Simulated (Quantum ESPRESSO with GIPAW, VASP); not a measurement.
# Shieldings of ZrO2 (Cubic zirconia), code against code

The database entry behind the starting cell differs from later determinations by our own check (about 0.5 % short), so it need not match the best structure at ambient conditions.

The same structure and functional (PBE) go through two programs with their own PAW files. All values are calculated, scalar-relativistic and without spin-orbit coupling, include the cores, and leave out the macroscopic shape term.

Space group Fm-3m (No. 225); atoms are numbered in the order of the file.

```xyz
3
Lattice="0.0000 2.5350 2.5350 2.5350 0.0000 2.5350 2.5350 2.5350 0.0000" Properties=species:S:1:pos:R:3 pbc="T T T"
Zr    0.0000    0.0000    0.0000
O     3.8025    3.8025    3.8025
O     1.2675    1.2675    1.2675
```

- VASP 6.6.1: LCHIMAG, datasets Zr_sv and O (PBE 64), 560 eV, mesh 8×8×8
- gipaw.x (a patched development version of Quantum ESPRESSO): pslibrary recipes Zr spn and O n, 55 Ry, mesh 8×8×8

Q: What shieldings come out, and where do the programs part?

```csv
site,like atoms,σ VASP (ppm),σ gipaw.x (ppm)
Zr1,1,1813.0,1821.5
O2,2,-203.4,-196.4
```

VASP and gipaw.x, which both use linear response, differ by -8.5 ppm on Zr1 and by -7.0 ppm on O2, the extremes here. Their PAW files differ in radii and partial waves, and each program takes off its own shape term; no run here tells those causes apart. VASP's shape term for a sphere would add 8.4 ppm to every site.

Wall times in the study that this comes from, which may hold more runs than are used here (PBE, ZrO2, 3 atoms, k-mesh 8×8×8), on shared hosts:

| program | run | cutoff | hardware | wall time |
| --- | --- | --- | --- | --- |
| Quantum ESPRESSO's pw.x | SCF | 55 Ry | 4 MPI ranks of Arm Neoverse V2 | 15 s |
| Quantum ESPRESSO's gipaw.x | NMR shieldings | 55 Ry | 4 MPI ranks of Arm Neoverse V2 | 55 s |
| VASP | NMR shieldings and field gradients | 560 eV | 2 MPI ranks of Intel Xeon Platinum 8259CL at 2.50GHz (Skylake/Cascade Lake) | not given |

Each time is that of one step. Some steps read the files of earlier runs, which need not all be listed here.

[Logs are printed without paths, hosts, clocks, repeated set-up lines and the standing remarks that a program may print on its own settings, such as how far it seeks lower states.]

[Hosts, paths, dates, database ids (printed as entryN), source tags and the programs' standing remarks are cut or masked in the printed files.]

[This study's Quantum ESPRESSO runs used a patched development version (8.0dev).]
